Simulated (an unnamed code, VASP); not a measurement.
**PtS (Cooperite): VASP beside the unnamed code**

Wanted: the spread between two codes on one cell, functional and k mesh. The cell is taken from a series of VASP runs on this material, whose earlier steps may have relaxed, scaled or displaced it; both programs get it as it stands.

Method: plane waves, with VASP 6.6.1 beside it; relaxation of cell and atoms at PBEsol, in the unnamed code.

### Step 1. Set-up

Symmetry: P4_2/mmc, No. 131, tetragonal system. Conventional cell: a = 3.470 Å, b = 3.470 Å, c = 6.100 Å, α = 90.00°, β = 90.00°, γ = 90.00°. Pt has 4 S at 2.31 Å nearest. S has 4 Pt at 2.31 Å nearest. Farther neighbours and most contacts between anions are not listed.

As a file:

```xyz
4
Lattice="3.4700 0.0000 0.0000 0.0000 3.4700 0.0000 0.0000 0.0000 6.1000" Properties=species:S:1:pos:R:3 pbc="T T T"
Pt    1.7350    0.0000    3.0500
Pt    0.0000    1.7350    0.0000
S     0.0000    0.0000    4.5750
S     0.0000    0.0000    1.5250
```

### Step 2. VASP: relaxation of cell and atoms, PBEsol

The relaxed volume is the usual yardstick between codes: its relative difference is about their pressure difference at one cell divided by the bulk modulus.

Lines of VASP's logs that name or quote its potential files are left out.

Input file INCAR:

```
SYSTEM = PtS
PREC = Accurate
ENCUT = 520
EDIFF = 1E-07
NELM = 100
ISMEAR = 0
SIGMA = 0.03
LREAL = .FALSE.
ALGO = Normal
GGA = PS
NBANDS = 22
LASPH = .TRUE.
LORBIT = 11
LWAVE = .FALSE.
LCHARG = .FALSE.
KPAR = 4
IBRION = 2
NSW = 50
ISIF = 3
EDIFFG = -0.005
```

Input file POSCAR:

```
PtS
1.0
    3.4700000000      0.0000000000      0.0000000000
    0.0000000000      3.4700000000      0.0000000000
    0.0000000000      0.0000000000      6.1000000000
Pt S
2 2
Direct
    0.5000000000      0.0000000000      0.5000000000
    0.0000000000      0.5000000000      0.0000000000
    0.0000000000      0.0000000000      0.7500000000
    0.0000000000      0.0000000000      0.2500000000
```

Input file KPOINTS:

```
Automatic mesh
0
Gamma
8 8 6
0 0 0
```

Potentials, in the order of the species: Pt and S (PBE family, release 64).

Launch:

```bash
> mpirun -np 4 vasp_std
```

Numbers of over 12 decimals in the logs are rounded to 6 here.

The program printed:

```text
[banner, memory and clock lines left out]
running    4 mpi-ranks, on    1 nodes
 distrk:  each k-point on    1 cores,    4 groups
 distr:  one band on    1 cores,    1 groups

 POSCAR found type information on POSCAR PtS
 POSCAR found :  2 types and       4 ions
|                                                                             |
|               ----> ADVICE to this user running VASP <----                  |
|                                                                             |
|     You enforced a specific xc type in the INCAR file but a different       |
|     [... a line on the potential file left out ...]
|     I HOPE YOU KNOW WHAT YOU ARE DOING!                                     |
|                                                                             |

 LDA part: xc-table for (Slater+PW92), standard interpolation
 POSCAR, INCAR and KPOINTS ok, starting setup
 FFT: planning ... GRIDC
 FFT: planning ... GRID_SOFT
 FFT: planning ... GRID
 WAVECAR not read
 entering main loop
       N       E                     dE             d eps       ncg     rms          rms(c)
DAV:   1     0.177515724173E+03    0.17752E+03   -0.15436E+04  2640   0.134E+03
DAV:   2    -0.163483912827E+02   -0.19386E+03   -0.18123E+03  3092   0.266E+02
DAV:   3    -0.254755601029E+02   -0.91272E+01   -0.89552E+01  3282   0.573E+01
DAV:   4    -0.256242819312E+02   -0.14872E+00   -0.14860E+00  3026   0.828E+00
DAV:   5    -0.256271962692E+02   -0.29143E-02   -0.29138E-02  3246   0.114E+00    0.211E+01
DAV:   6    -0.246123707066E+02    0.10148E+01   -0.35950E+00  2724   0.155E+01    0.108E+01
DAV:   7    -0.245086431051E+02    0.10373E+00   -0.29335E-01  2868   0.479E+00    0.508E+00
DAV:   8    -0.244828256745E+02    0.25817E-01   -0.51970E-02  3126   0.173E+00    0.576E-01
DAV:   9    -0.244818374960E+02    0.98818E-03   -0.41678E-03  2980   0.479E-01    0.316E-01
DAV:  10    -0.244818848519E+02   -0.47356E-04   -0.96559E-04  3000   0.192E-01    0.602E-02
DAV:  11    -0.244818616355E+02    0.23216E-04   -0.51888E-05  3054   0.435E-02    0.319E-02
DAV:  12    -0.244818563998E+02    0.52357E-05   -0.26281E-05  3012   0.303E-02    0.101E-02
DAV:  13    -0.244818559671E+02    0.43279E-06   -0.10940E-06  3126   0.743E-03    0.308E-03
DAV:  14    -0.244818560519E+02   -0.84799E-07   -0.72779E-08  1944   0.204E-03
   1 F= -.24481856E+02 E0= -.24481856E+02  d E =-.244819E+02
[...]
2 F= -.24480068E+02 E0= -.24480068E+02  d E =0.178765E-02
[...]
3 F= -.24483080E+02 E0= -.24483080E+02  d E =-.122407E-02
[...]
4 F= -.24483306E+02 E0= -.24483306E+02  d E =-.226189E-03
 trial-energy change:   -0.000226  1 .order   -0.000245   -0.000336   -0.000154
 step:   1.6224(harm=  1.6224)  dis= 0.00000  next Energy=   -24.483391 (dE=-0.310E-03)
 bond charge predicted
       N       E                     dE             d eps       ncg     rms          rms(c)
DAV:   1    -0.244837978481E+02   -0.49152E-03   -0.23212E-02  2652   0.995E-01    0.116E-01
DAV:   2    -0.244834541338E+02    0.34371E-03   -0.88125E-04  3018   0.240E-01    0.532E-02
DAV:   3    -0.244833881646E+02    0.65969E-04   -0.62946E-05  2942   0.560E-02    0.268E-02
DAV:   4    -0.244833730136E+02    0.15151E-04   -0.41405E-05  3038   0.387E-02    0.162E-02
DAV:   5    -0.244833721805E+02    0.83311E-06   -0.29542E-06  2910   0.108E-02    0.509E-03
DAV:   6    -0.244833717230E+02    0.45751E-06   -0.56945E-07  3000   0.582E-03    0.142E-03
DAV:   7    -0.244833717131E+02    0.99230E-08   -0.52413E-08  1452   0.151E-03
   5 F= -.24483372E+02 E0= -.24483372E+02  d E =-.291587E-03
 curvature:  -0.86 expect dE=-0.431E-07 dE for cont linesearch -0.103E-08
 trial: gam= 0.00100 g(F)=  0.147E-59 g(S)=  0.503E-07 ort = 0.697E-06 (trialstep = 0.103E+01)
 search vector abs. value=  0.522E-07
 reached required accuracy - stopping structural energy minimisation
```

OUTCAR, selected parts (step 2):

```text
ion  position               nearest neighbor table
   1  0.500  0.000  0.500-   3 2.31   4 2.31   3 2.31   4 2.31
   2  0.000  0.500  0.000-   3 2.31   4 2.31   3 2.31   4 2.31
   3  0.000  0.000  0.750-   1 2.31   2 2.31   2 2.31   1 2.31
   4  0.000  0.000  0.250-   1 2.31   2 2.31   2 2.31   1 2.31

  LATTYP: Found a simple tetragonal cell.
 ALAT       =     3.4700000000
 C/A-ratio  =     1.7579250720

 Subroutine GETGRP returns: Found 16 space group operations
 (whereof  8 operations were pure point group operations)

The static configuration has the point symmetry D_2h.
 The point group associated with its full space group is D_4h.

 Found     60 irreducible k-points:

   k-points           NKPTS =     60   k-points in BZ     NKDIM =     60   number of bands    NBANDS=     22

   dimension x,y,z NGX =    28 NGY =   28 NGZ =   48
   dimension x,y,z NGXF=    56 NGYF=   56 NGZF=   96

   ENCUT  =  520.0 eV  38.22 Ry    6.18 a.u.   6.45  6.45 11.34*2*pi/ulx,y,z

   NELECT =      32.0000    total number of electrons

 k-points in reciprocal lattice and weights: Automatic mesh
   0.00000000  0.00000000  0.00000000       0.003
   0.12500000  0.00000000  0.00000000       0.010
   0.25000000  0.00000000  0.00000000       0.010
   0.37500000  0.00000000  0.00000000       0.010
   0.50000000  0.00000000  0.00000000       0.005
   0.12500000  0.12500000  0.00000000       0.010
   0.25000000  0.12500000  0.00000000       0.021
   0.37500000  0.12500000  0.00000000       0.021
   0.50000000  0.12500000  0.00000000       0.010
[...]
0.50000000  0.37500000  0.50000000       0.010
   0.50000000  0.50000000  0.50000000       0.003

 average (electrostatic) potential at core
       1 -66.7904       2 -66.7904       3 -85.7621       4 -85.7621

 E-fermi :   6.9881

 k-point     1 :       0.0000    0.0000    0.0000
  band No.  band energies     occupation
    ...
     12       4.6209      2.00000
     13       4.6554      2.00000
     14       4.8833      2.00000
     15       4.9757      2.00000
     16       5.3710      2.00000
     17      10.3541      0.00000
     18      10.3541      0.00000
     19      10.5629      0.00000
     20      11.9680      0.00000
     21      13.8060      0.00000
    ...

 k-point     2 :       0.1250    0.0000    0.0000
  band No.  band energies     occupation
    ...
     12       4.6311      2.00000
     13       4.6691      2.00000
     14       5.0886      2.00000
     15       5.2994      2.00000
     16       5.5774      2.00000
     17       9.7541      0.00000
     18      10.2311      0.00000
     19      10.8922      0.00000
     20      12.4887      0.00000
     21      12.6851      0.00000
    ...

 k-point     3 :       0.2500    0.0000    0.0000
  band No.  band energies     occupation
    ...
     12       4.6562      2.00000
     13       4.7860      2.00000
     14       5.3324      2.00000
     15       5.8592      2.00000
     16       5.8726      2.00000
     17       9.2897      0.00000
     18       9.9359      0.00000
     19      10.4966      0.00000
     20      11.5630      0.00000
     21      13.2936      0.00000
    ...

  Total       -0.0006918     -0.0006918     -0.0017917     -0.0000000      0.0000000      0.0000000
  in kB       -0.0151384     -0.0151384     -0.0392065     -0.0000000      0.0000000      0.0000000
  external PRESSURE =      -0.0231611 kB  Pullay stress =       0.0000000 kB

  energy-cutoff  :      520.00
  volume of cell :       73.22
      direct lattice vectors                 reciprocal lattice vectors
     3.473657396 -0.000000000  0.000000000     0.287881010  0.000000000  0.000000000
     0.000000000  3.473657396  0.000000000     0.000000000  0.287881010  0.000000000
     0.000000000  0.000000000  6.067858090     0.000000000  0.000000000  0.164802799

 POSITION                                       TOTAL-FORCE (eV/Angst)
 -----------------------------------------------------------------------------------
      1.73683     -0.00000      3.03393         0.000000      0.000000     -0.000000
      0.00000      1.73683      0.00000         0.000000      0.000000     -0.000000
      0.00000     -0.00000      4.55089         0.000000      0.000000      0.000000
      3.47366     -0.00000      1.51696        -0.000000     -0.000000      0.000000
 -----------------------------------------------------------------------------------
    total drift:                                0.000000      0.000000      0.000000

  FREE ENERGIE OF THE ION-ELECTRON SYSTEM (eV)
  ---------------------------------------------------
  free  energy   TOTEN  =       -24.4833717131 eV

  energy  without entropy=      -24.4833717131  energy(sigma->0) =      -24.48337171

 reached required accuracy - stopping structural energy minimisation

 total charge
# of ion       s       p       d       tot
------------------------------------------
    1        0.713   0.612   8.155   9.480
    2        0.713   0.612   8.155   9.480
    3        1.308   2.334   0.000   3.642
    4        1.308   2.334   0.000   3.642
--------------------------------------------------
tot          4.041   5.893  16.310  26.244

[... 3 further parts left out ...]
```

CONTCAR:

```
PtS
   1.00000000000000
     3.4736573958610411   -0.0000000000000000    0.0000000000000000
     0.0000000000000000    3.4736573958610411    0.0000000000000000
     0.0000000000000000    0.0000000000000000    6.0678580897039591
  Pt              S
     2     2
Direct
     0.5000000000000000    0.0000000000000000    0.5000000000000000
     0.0000000000000000    0.5000000000000000    0.0000000000000000
     0.0000000000000000    0.0000000000000000    0.7500000000000000
     1.0000000000000000    0.0000000000000000    0.2500000000000000
```

The run keeps the 16 symmetry operations of its start, so it cannot find a distortion of lower symmetry.

### Step 3. The unnamed code: relaxation of cell and atoms, PBEsol

The unnamed code runs on its default PAW (the set named soft_2) files.

The same cell, functional, mesh and smearing now go to the unnamed code, which takes its cutoff from its data sets.

Input file input.yaml:

```yaml
crystal:
  lattice:
    - [3.47, 0.0, 0.0]
    - [0.0, 3.47, 0.0]
    - [0.0, 0.0, 6.1]
  atoms:
    - { symbol: Pt, position: [0.5, 0.0, 0.5] }
    - { symbol: Pt, position: [0.0, 0.5, 0.0] }
    - { symbol: S, position: [0.0, 0.0, 0.75] }
    - { symbol: S, position: [0.0, 0.0, 0.25] }
hamiltonian:
  xc: pbesol
  pseudopotentials: { kind: paw }
kpoints:
  mp_grid: { grid: [8, 8, 6] }
scf:
  occupations: { method: gaussian, width: 0.03 }
relax:
  f_tol: 0.01
  max_steps: 60
  cell: { stress_tol: 0.05 }
output:
  forces: true
  stress: true
```

Launch:

```bash
> dft run input.yaml --threads 4 --pin off --max-ram 9216MiB --backend cpu --events-out ev --progress --plain --runs-dir out
```

The program printed:

```text
Engine: dft, aarch64-unknown-linux-gnu
Pseudopotentials: kind: paw
Pseudopotential: Pt, paw, valence charge 18, recommended cutoff 420 eV (normal), Pt.paw
Pseudopotential: S, paw, valence charge 6, recommended cutoff 420 eV (normal), S.paw
Functional definition: PBEsol
  exchange = pbesol_x
  correlation = pbesol_c
Crystal: 4 atoms, lattice volume = 73.449 Å³
Basis set: ecut = 420 eV, 1417 PW (Γ), exchange–correlation on 48×48×90 points (8 copies of the dense FFT grid, shifted against one another)
Bands: 29, of which v1, the nominal top of the filled ones, is band 24 counted from 1 (23 counted from 0)
Symmetry: 16 space group operations
Space group: P42/mmc (ITA 131), of the structure as read, at distance tolerance 4.2e-5 Å
k-points: 60 of 384
Non-local potential: Pt, projectors of the file, l = 0: 3, l = 1: 2, l = 2: 2, l = 3: 1
Non-local potential: S, projectors of the file, l = 0: 2, l = 1: 2, l = 2: 2
PAW form: soft (Blöchl's): semilocal exchange-correlation on the pseudo side does not see the compensation charge
PAW frozen core: Pt, regenerated for the run's functional, and the local potential with it (the file was generated under x = pbe(κ = 0.804, μ = 0.219515), c = pbe(β = 0.066725))
PAW frozen core: S, regenerated for the run's functional, and the local potential with it (the file was generated under x = pbe(κ = 0.804, μ = 0.219515), c = pbe(β = 0.066725))
PAW one-centre angular grid: Pt, 590 points (default); XC on 64 Gauss nodes
PAW one-centre angular grid: S, 110 points (default); XC on 64 Gauss nodes
Initial density: superposition of atomic densities (neutral atoms: chi_scale 0, normalization atom), corrected by the library's trained network
Initial wavefunctions: pseudopotential atomic-orbital guess
Functional: x = pbesol(κ = 0.804, μ = 0.123457), c = pbesol(β = 0.046)
SCF iter   1: F=—  HF=-26539.272913 eV  |F-HF|=—  |Δ(HF+E_count)|=         —  Δρ=6.17e-3  dr2=3.07e-2  ethr=1.77e-3  ⟨swp⟩=6.0  Hψ=7554  notcnv=0
preconditioner: auto → none  [insulator: Δε(μ)=0.518 eV  Ē_g=8.881 eV  σ=0.030 eV  W_gap=1.00  n_scr=16 (ndim 8)  ℏωp=24.5 eV  f_vac=0.013  D(μ)=0.00/eV (n_scr^D=0)  ε∞_Penn≈8.6]
SCF iter   2: F=—  HF=-26539.265285 eV  |F-HF|=—  |Δ(HF+E_count)|=   7.63e-3  Δρ=2.35e-3  dr2=2.74e-3  ethr=6.39e-5  ⟨swp⟩=2.1  Hψ=3384  notcnv=0  defer=60
SCF iter   3: F=—  HF=-26539.265483 eV  |F-HF|=—  |Δ(HF+E_count)|=   1.98e-4  Δρ=1.32e-3  dr2=1.46e-3  ethr=5.71e-6  ⟨swp⟩=2.1  Hψ=2838  notcnv=0  defer=60
SCF iter   4: F=—  HF=-26539.265270 eV  |F-HF|=—  |Δ(HF+E_count)|=   2.13e-4  Δρ=5.13e-4  dr2=8.81e-5  ethr=3.03e-6  ⟨swp⟩=2.0  Hψ=2283  notcnv=0  defer=60
SCF iter   5: F=—  HF=-26539.265383 eV  |F-HF|=—  |Δ(HF+E_count)|=   1.13e-4  Δρ=3.70e-5  dr2=4.28e-7  ethr=1.84e-7  ⟨swp⟩=2.3  Hψ=2717  notcnv=0  defer=60
SCF iter   6: F=-26539.265384 eV  HF=-26539.265384 eV  |F-HF|=3.05e-8  |Δ(HF+E_count)|=   7.72e-7  Δρ=9.79e-6  dr2=2.00e-8  ethr=2.08e-10  ⟨swp⟩=4.5  Hψ=5951  notcnv=0
SCF 1 converged in 6 iterations: F = -26539.265384 eV  dr2 = 2.00e-8
  greatest PAW one-centre occupation: 1.000 electrons in one spin orbital (limit 2), on the Pt atom at site 1 (counted from 0), in its partial waves of l = 0
relax step   1: F+E_penalty+E_count = -26539.26538411 eV  Δ(F+E_penalty+E_count) = +0.000e0 eV  max|allowed force component| = 5.206e-29 eV/Å  Δτ_max = 0.0000 Å  P = -0.663 GPa  Ω = 73.449 Å³  (6 SCF iters, dr2 threshold 1.00e-7 eV, accepted)
[...]
relax step   2: F+E_penalty+E_count = -26539.26685572 eV  Δ(F+E_penalty+E_count) = -1.472e-3 eV  max|allowed force component| = 5.551e-17 eV/Å  Δτ_max = 0.0000 Å  P = +0.016 GPa  Ω = 73.295 Å³  energy of the carried Pulay correction = +6.613e-5 eV  (6 SCF iters, dr2 threshold 4.00e-7 eV, accepted)
[...]
relax step   3: F+E_penalty+E_count = -26539.26688845 eV  Δ(F+E_penalty+E_count) = -3.272e-5 eV  max|allowed force component| = 9.269e-30 eV/Å  Δτ_max = 0.0000 Å  P = +0.004 GPa  Ω = 73.274 Å³  energy of the carried Pulay correction = +6.758e-5 eV  (6 SCF iters, dr2 threshold 3.57e-8 eV, accepted)
[...]
relax step   4: F+E_penalty+E_count = -26539.26682100 eV  Δ(F+E_penalty+E_count) = +6.745e-5 eV  max|allowed force component| = 9.269e-30 eV/Å  Δτ_max = 0.0000 Å  P = +0.005 GPa  Ω = 73.274 Å³  stress off target by 5.69e-3 GPa  SCF on the basis re-selected at this cell (its energy is not comparable with the rows above)  (8 SCF iters)
basis re-selected at this cell: Δ(F+E_penalty+E_count) = +6.745e-5 eV, ΔP = +0.001 GPa vs the last step (what re-selecting the basis moved, of the pressure what is left beyond the Pulay correction that the steps carried, after the strain that the cell walked since its last selection, with what the two solves' SCF thresholds leave and, on support functions, any second-order correction that the steps lacked; it is no m [...]
SCF converged after 8 iterations
Free energy (F): -26539.266821 eV
Harris-Foulkes:  -26539.266821 eV  (|F-HF|=1.46e-11)
Internal energy: -26539.266821 eV  (E = F + TS)
E sigma→0 (E₀):  -26539.266821 eV
Fermi energy:    12.720494 eV
--- Per-component energies (eV) ---
  E_band       = -580.181822
  E_kinetic    = 1495.663211
  E_local      = -4823.018125  (includes V_loc(G=0)·N_el)
  E_nonlocal   = 461.996431
  E_hartree    = 1830.298997
  E_xc         = -714.152512
  E_vxc        = -781.255033  (∫ρ·V_xc dr)
  E_paw        = -19802.022498  (= ΣΔE_a)
  E_vpaw       = -594.166660  (= ΣTr[D̂ρ^β])
  E_aug_tail   = 0.000361  (compensation charges beyond the density's cutoff)
  E_ewald      = -4988.730546
  E_core_change = 0.697861  (= ΣΔE_core)
  E_smearing   = -0.000000  (= −TS)
  E_closure    = -0.000000  (closes the sum)
  Σ components = -26539.266821   (vs F -26539.266821, Δ=0.00e0)
--- Forces (eV/Å), atoms counted from 1 ---
  atom   1  Pt     0.00000000     0.00000000     0.00000000
  atom   2  Pt     0.00000000     0.00000000     0.00000000
  atom   3  S      0.00000000     0.00000000     0.00000000
  atom   4  S      0.00000000     0.00000000     0.00000000
  max |Σ_I F_I| component: 1.34e-29 eV/Å
--- Stress (GPa, compression-positive) ---
        0.005693       0.000000       0.000000
        0.000000       0.005693       0.000000
        0.000000       0.000000       0.002256
  P = ⅓ Tr σ = 0.0045 GPa (0.045 kbar)
--- Relaxed structure (3 steps of the walk, 3 accepted, 1 SCFs on fresh bases) ---
  F+E_penalty+E_count = -26539.26682100 eV   max|allowed force component| = 9.269e-30 eV/Å   (the final SCF, on the basis selected at the relaxed cell)
  cell:  # Å, volume = 73.2738 Å³
    - [3.475236, 0, 0.0]
    - [0, 3.475236, 0.0]
    - [0.0, 0.0, 6.067087]
  atoms:
    - { symbol: Pt, position: [0.5, 0, 0.5] }
    - { symbol: Pt, position: [0, 0.5, 0.0] }
    - { symbol: S, position: [0, 0, 0.750000] }
    - { symbol: S, position: [0, 0, 0.25] }
```

It took 7.2 s on 4 threads of Arm Neoverse V1, shared host; peak memory 0.43 GiB; 24 s of CPU time.

### Step 4. Side by side

Known differences besides the potentials themselves: both relaxations stop at a tolerance, which leaves soft axes loose, and VASP keeps its plane-wave basis; the data sets hold 48 valence electrons in the unnamed code (default PAW (the set named soft_2) files) and 32 in VASP; the cutoff is 420 eV in the unnamed code and 520 eV in VASP; the unnamed code makes its cores anew for this functional, VASP keeps those of its PBE data sets; the unnamed code adds a Pulay correction to the stress that steers its cell, VASP none. Total energies have different zeros and are not compared.

The two programs side by side:

| quantity | unnamed code | VASP | difference |
| --- | --- | --- | --- |
| volume (Å³) | 73.27 | 73.22 | +0.08 % |
| edge a after relaxation, in the typed setting (Å) | 3.475 | 3.474 | +0.04 % |
| edge c after relaxation, in the typed setting (Å) | 6.067 | 6.068 | -0.01 % |

The walks stopped with 0.00 GPa left in the unnamed code and 0.00 GPa in VASP; each walk ends within a tolerance, so the volume difference is uncertain by about these residues over the bulk modulus, most in soft cells.

### Step 5. Results

| Property | Result |
| --- | --- |
| difference in volume (relaxation of cell and atoms, PBEsol) | 0.078 % |

In words: The difference in volume is 0.078 % (relaxation of cell and atoms, PBEsol), within the 1.2 % picked in this series as the mark of a large difference, as far as the stopping tolerances let one tell. How closely two codes agree says nothing of how well the functional describes the real material.

[Lines on the potential files, build, host, timing and source positions are cut from VASP's logs without a mark.]

[Logs are printed without paths, hosts, clocks, repeated set-up lines and the standing remarks that a program may print on its own settings, such as how far it seeks lower states.]

[Hosts, paths, dates, database ids (printed as entryN), source tags and the programs' standing remarks are cut or masked in the printed files.]
